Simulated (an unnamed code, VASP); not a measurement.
# Cross-check of Mo2C between VASP and the unnamed code, part 2 of 2

Aim: how closely do two programs agree when they are given the same cell, functional and k mesh? The cell is taken from a series of runs on this material, whose earlier steps may have relaxed, scaled, displaced or heated it; both programs get it as it stands.

VASP 6.6.1 and the unnamed code.

So far. Step 2 (unnamed code: single point, PBEsol): The run ends at a pressure of -4.75 GPa, with forces up to 0.61 eV/Å.

**3. VASP: single point, PBEsol (continued)**

Level of this step: PBEsol; plane waves and PAW (Mo_sv, C) (VASP).

Numbers of over 12 decimals in the logs are rounded to 6 here.

From OUTCAR (step 3):

```text
ion  position               nearest neighbor table
   1  0.245  0.125  0.083-   9 2.09  10 2.11  12 2.12   5 2.90   4 2.90   3 2.94   3 2.94   5 2.97
                             4 2.98   8 3.01   8 3.01   2 3.01   2 3.01   7 3.01   7 3.01
   2  0.255  0.375  0.583-  10 2.09   9 2.11  11 2.12   6 2.90   3 2.90   4 2.94   4 2.94   6 2.97
                             3 2.98   7 3.01   7 3.01   1 3.01   1 3.01   8 3.01   8 3.01
   3  0.745  0.375  0.917-  10 2.09   9 2.11  11 2.12   7 2.90   2 2.90   1 2.94   1 2.94   7 2.97
                             2 2.98   6 3.01   6 3.01   4 3.01   4 3.01   5 3.01   5 3.01
   4  0.755  0.125  0.417-   9 2.09  10 2.11  12 2.12   8 2.90   1 2.90   2 2.94   2 2.94   8 2.97
                             1 2.98   5 3.01   5 3.01   3 3.01   3 3.01   6 3.01   6 3.01
   5  0.755  0.875  0.917-  11 2.09  12 2.11  10 2.12   1 2.90   8 2.90   7 2.94   7 2.94   1 2.97
                             8 2.98   4 3.01   4 3.01   6 3.01   6 3.01   3 3.01   3 3.01
   6  0.745  0.625  0.417-  12 2.09  11 2.11   9 2.12   2 2.90   7 2.90   8 2.94   8 2.94   2 2.97
                             7 2.98   3 3.01   3 3.01   5 3.01   5 3.01   4 3.01   4 3.01
   7  0.255  0.625  0.083-  12 2.09  11 2.11   9 2.12   3 2.90   6 2.90   5 2.94   5 2.94   3 2.97
                             6 2.98   2 3.01   2 3.01   8 3.01   8 3.01   1 3.01   1 3.01
   8  0.245  0.875  0.583-  11 2.09  12 2.11  10 2.12   4 2.90   5 2.90   6 2.94   6 2.94   4 2.97
                             5 2.98   1 3.01   1 3.01   7 3.01   7 3.01   2 3.01   2 3.01
   9  0.000  0.375  0.250-   1 2.09   4 2.09   3 2.11   2 2.11   6 2.12   7 2.12
  10  0.500  0.125  0.750-   2 2.09   3 2.09   1 2.11   4 2.11   5 2.12   8 2.12
  11  0.000  0.625  0.750-   5 2.09   8 2.09   7 2.11   6 2.11   2 2.12   3 2.12
  12  0.500  0.875  0.250-   6 2.09   7 2.09   5 2.11   8 2.11   1 2.12   4 2.12

  LATTYP: Found a simple orthorhombic cell.
 ALAT       =     4.7350000000
 B/A-ratio  =     1.1003167899
 C/A-ratio  =     1.2724392819

 Subroutine GETGRP returns: Found  8 space group operations
 (whereof  2 operations were pure point group operations)

The static configuration has the point symmetry S_2 .
 The point group associated with its full space group is D_2h.

 Found     27 irreducible k-points:

   k-points           NKPTS =     27   k-points in BZ     NKDIM =     27   number of bands    NBANDS=     79

   dimension x,y,z NGX =    40 NGY =   48 NGZ =   42
   dimension x,y,z NGXF=    80 NGYF=   96 NGZF=   84

   ENCUT  =  600.0 eV  44.10 Ry    6.64 a.u.   9.46 12.03 10.41*2*pi/ulx,y,z

   NELECT =     128.0000    total number of electrons

 k-points in reciprocal lattice and weights: Automatic mesh
   0.00000000  0.00000000  0.00000000       0.016
   0.25000000  0.00000000  0.00000000       0.031
   0.50000000  0.00000000  0.00000000       0.016
   0.00000000  0.25000000  0.00000000       0.031
   0.25000000  0.25000000  0.00000000       0.062
   0.50000000  0.25000000  0.00000000       0.031
   0.00000000  0.50000000  0.00000000       0.016
   0.25000000  0.50000000  0.00000000       0.031
   0.50000000  0.50000000  0.00000000       0.016
[...]
0.25000000  0.50000000  0.50000000       0.031
   0.50000000  0.50000000  0.50000000       0.016

 average (electrostatic) potential at core
       1 -69.7150       2 -69.7150       3 -69.7150       4 -69.7150       5 -69.7150
       6 -69.7150       7 -69.7150       8 -69.7150       9 -43.3392      10 -43.3392
      11 -43.3392      12 -43.3392

 E-fermi :  12.1052

 k-point     1 :       0.0000    0.0000    0.0000
  band No.  band energies     occupation
    ...
     61      10.9591      2.00000
     62      10.9706      2.00000
     63      11.2777      2.00000
     64      11.3867      2.00000
     65      11.3910      2.00000
     66      12.5404      0.00000
     67      12.8198      0.00000
     68      13.0526      0.00000
     69      13.1025      0.00000
     70      13.3343      0.00000
    ...

 k-point     2 :       0.2500    0.0000    0.0000
  band No.  band energies     occupation
    ...
     61      10.7115      2.00000
     62      11.6993      2.00000
     63      11.9095      1.99434
     64      12.1046      1.00636
     65      12.1185      0.85048
     66      12.2595      0.02903
     67      12.4530      0.00000
     68      12.7687      0.00000
     69      12.9825      0.00000
     70      13.1423      0.00000
    ...

 k-point     3 :       0.5000    0.0000    0.0000
  band No.  band energies     occupation
    ...
     60      10.0857      2.00000
     61      11.0433      2.00000
     62      11.0433      2.00000
     63      11.2426      2.00000
     64      11.2426      2.00000
     65      12.9802      0.00000
     66      12.9802      0.00000
     67      13.0521      0.00000
     68      13.0521      0.00000
     69      13.2816      0.00000
    ...

  Total       -3.8225116     -3.2359592     -5.2629945      0.0000000      0.0000000     -0.0000000
  in kB      -41.2044991    -34.8817982    -56.7320842      0.0000000      0.0000000     -0.0000000
  external PRESSURE =     -44.2727938 kB  Pullay stress =       0.0000000 kB

  energy-cutoff  :      600.00
  volume of cell :      148.63
      direct lattice vectors                 reciprocal lattice vectors
     4.735000000  0.000000000  0.000000000     0.211193242  0.000000000  0.000000000
     0.000000000  6.025000000  0.000000000     0.000000000  0.165975104  0.000000000
     0.000000000  0.000000000  5.210000000     0.000000000  0.000000000  0.191938580

 POSITION                                       TOTAL-FORCE (eV/Angst)
 -----------------------------------------------------------------------------------
      1.16007      0.75313      0.43243         0.424279     -0.360810     -0.251589
      1.20743      2.25938      3.03743        -0.424279      0.360810     -0.251589
      3.52757      2.25938      4.77757         0.424279      0.360810      0.251589
      3.57493      0.75313      2.17257        -0.424279     -0.360810      0.251589
      3.57493      5.27188      4.77757        -0.424279      0.360810      0.251589
      3.52757      3.76562      2.17257         0.424279     -0.360810      0.251589
      1.20743      3.76562      0.43243        -0.424279     -0.360810     -0.251589
      1.16007      5.27188      3.03743         0.424279      0.360810     -0.251589
      0.00000      2.25938      1.30250         0.000000      0.472886     -0.000000
      2.36750      0.75313      3.90750         0.000000     -0.472886     -0.000000
      0.00000      3.76562      3.90750         0.000000     -0.472886     -0.000000
      2.36750      5.27188      1.30250         0.000000      0.472886     -0.000000
 -----------------------------------------------------------------------------------
    total drift:                                0.000000     -0.000000      0.000000

  FREE ENERGIE OF THE ION-ELECTRON SYSTEM (eV)
  ---------------------------------------------------
  free  energy   TOTEN  =      -135.0475449422 eV

  energy  without entropy=     -135.0079911297  energy(sigma->0) =     -135.02776804

 total charge
# of ion       s       p       d       tot
------------------------------------------
    1        2.324   6.237   3.962  12.523
    2        2.324   6.237   3.962  12.523
    3        2.324   6.237   3.962  12.523
    4        2.324   6.237   3.962  12.523
    5        2.324   6.237   3.962  12.523
    6        2.324   6.237   3.962  12.523
    7        2.324   6.237   3.962  12.523
    8        2.324   6.237   3.962  12.523
    9        0.883   1.573   0.000   2.456
   10        0.883   1.573   0.000   2.456
   11        0.883   1.573   0.000   2.456
   12        0.883   1.573   0.000   2.456
--------------------------------------------------
tot         22.122  56.190  31.699 110.010

[... 3 further parts left out ...]
```

The run ends at a pressure of -4.43 GPa, with forces up to 0.61 eV/Å.

**4. Side by side**

Known differences besides the potentials themselves: the cutoff is 420 eV in the unnamed code and 600 eV in VASP; the unnamed code makes its cores anew for this functional, VASP keeps those of its PBE data sets. Total energies have different zeros and are not compared.

The two programs side by side:

```
      quantity  unnamed  VASP  difference
pressure (GPa)   -4.75  -4.43       -0.32
```

Forces on 7 of the 12 atoms, those with the largest forces and the largest differences (eV/Å; atoms numbered as in POSCAR):

| atom | unnamed code x, y, z | VASP x, y, z |
| --- | --- | --- |
| Mo1 | 0.428, -0.360, -0.251 | 0.424, -0.361, -0.252 |
| Mo2 | -0.428, 0.360, -0.251 | -0.424, 0.361, -0.252 |
| Mo3 | 0.428, 0.360, 0.251 | 0.424, 0.361, 0.252 |
| Mo4 | -0.428, -0.360, 0.251 | -0.424, -0.361, 0.252 |
| Mo6 | 0.428, -0.360, 0.251 | 0.424, -0.361, 0.252 |
| Mo7 | -0.428, -0.360, -0.251 | -0.424, -0.361, -0.252 |
| Mo8 | 0.428, 0.360, -0.251 | 0.424, 0.361, -0.252 |

The forces differ by 2.1 meV/Å r.m.s., which is 0.6 % of the r.m.s. force of 0.328 eV/Å (both taken over all components).

**5. Outcome**

| Quantity | Value |
| --- | --- |
| r.m.s. force difference (single point, PBEsol) | 0.63 % of the r.m.s. force |

**Reading.** The r.m.s. force difference is 0.63 % of the r.m.s. force (single point, PBEsol), within the 3 % picked in this series as the mark of a large difference. VASP runs on this material, other cells and data sets included, that failed, so that no pair exists: zone-centre phonons, PBEsol (timeout). Such differences can come from data sets, numerical settings and the points named under the comparisons, not from the functional's error against experiment.

Wall times of the underlying runs (SCF, PBEsol, Mo2C, 12 atoms, k-mesh 4×4×4), on shared hosts:

| program | cutoff | hardware | wall time |
| --- | --- | --- | --- |
| VASP | 600 eV | 2 MPI ranks of AMD EPYC 7R43 (Zen 3) | not given |
| unnamed code | 420 eV | 1 × NVIDIA GB200 (shared by up to 2 runs) with 16 threads of Arm Neoverse V2 | 1.1 s |

[Lines on the potential files, build, host, timing and source positions are cut from VASP's logs without a mark.]

[Logs are printed without paths, hosts, clocks, repeated set-up lines and the standing remarks that a program may print on its own settings, such as how far it seeks lower states.]

[Hosts, paths, dates, database ids (printed as entryN), source tags and the programs' standing remarks are cut or masked in the printed files.]

[VASP runs that did not converge can be left out without a line of their own.]
